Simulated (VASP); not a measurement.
Ir, 1 atom in the cell. It takes space group Fm-3m (No. 225, cubic). Conventional cell: a = 3.859 Å, b = 3.859 Å, c = 3.859 Å, α = 90.00°, β = 90.00°, γ = 90.00°. Ir (site symmetry m-3m) is surrounded by 12 Ir at 2.73 Å. 

| Property | Result |
| --- | --- |
| Program | VASP 6.6.1 |
| Task | single point |
| Functional | BLYP |
| Dispersion | D3(BJ) |
| Potentials or basis | VASP PAW PBE potentials, release 64 (Ir) |
| Cutoff | 520 eV |
| k mesh | 12 × 12 × 12 |
| Occupations | fermi-dirac, width 0.05 eV |
| Spin | no spin polarisation |
| Dipole correction | no |
| Further INCAR settings | ALGO = Normal; EDIFF = 1e-07; NBANDS = 10 |

Potentials or basis: VASP PAW PBE potentials, release 64 (Ir).

Launch:

```console
$ cat potpaw_PBE.64/Ir/POTCAR > POTCAR
$ mpirun -np 1 vasp_std > vasp.out
```

Hardware: 1 thread of Intel(R) Xeon(R) 6975P-C (Granite Rapids), with other jobs on the host.

**Question.** How long does it take, and how much memory?

**Answer.** Run time: 12 s on 1 thread of Intel(R) Xeon(R) 6975P-C (Granite Rapids), on a shared host, peak memory 0.14 GiB. Counts: scf iterations 13, k points 72.
